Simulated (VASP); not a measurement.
# CaCd2As2: electric field gradients with PBE

The system is CaCd2As2.

```
Ca Cd As
1.0
     4.39100    0.00000    0.00000
    -2.19550    3.80272    0.00000
     0.00000    0.00000    7.18400
Ca Cd As
1 2 2
Direct
  0.00000 0.00000 0.00000
  0.33333 0.66667 0.63310
  0.66667 0.33333 0.36690
  0.33333 0.66667 0.23820
  0.66667 0.33333 0.76180
```

* Program: VASP 6.6.1
* Task: electric field gradients
* Functional: PBE
* Potentials or basis: VASP PAW PBE potentials, release 64 (Ca_sv, Cd, As)
* Cutoff: 520 eV
* k mesh: 9 × 9 × 5
* Occupations: fermi-dirac, width 0.05 eV
* Spin: no spin polarisation
* Dipole correction: no
* Further INCAR settings: ALGO = Fast; EDIFF = 1e-08; NBANDS = 30

The pressure is 2.3 GPa. The largest force is 0.248 eV/Å and the band gap on the k mesh is 0.30 eV, direct.

Forces on the atoms (eV/Å):
```
Ca   0.000  0.000  0.000
Cd   0.000  0.000  0.033
Cd   0.000  0.000 -0.033
As   0.000  0.000 -0.248
As   0.000  0.000  0.248
```

Stress tensor (GPa, compression positive):
```
2.45 0.00 0.00
0.00 2.45 0.00
0.00 0.00 2.04
```

Levels at points of the mesh, in eV from the valence-band top:
```tsv
k point	band 18	band 19	band 20	band 21	band 22	band 23	band 24	band 25	band 26	band 27
(0.00, 0.00, 0.00)	-1.29	-1.29	-0.22	0.00	0.00	0.30	0.79	2.30	2.56	2.56
```

Electric field gradients, principal values (V/Å²):
```
atom     Vxx     Vyy     Vzz
1 Ca  -1.682  -1.683   3.365
2 Cd  -9.185  -9.190  18.375
3 Cd  -9.185  -9.190  18.375
4 As  -5.629  -5.630  11.259
5 As  -5.629  -5.630  11.259
```

Wall time 4 min on 1 thread of Intel(R) Xeon(R) 6975P-C (Granite Rapids), on a shared host, peak memory 0.37 GiB.

Caveat: an odd mesh through Γ misses points on the zone boundary, where band edges often lie.
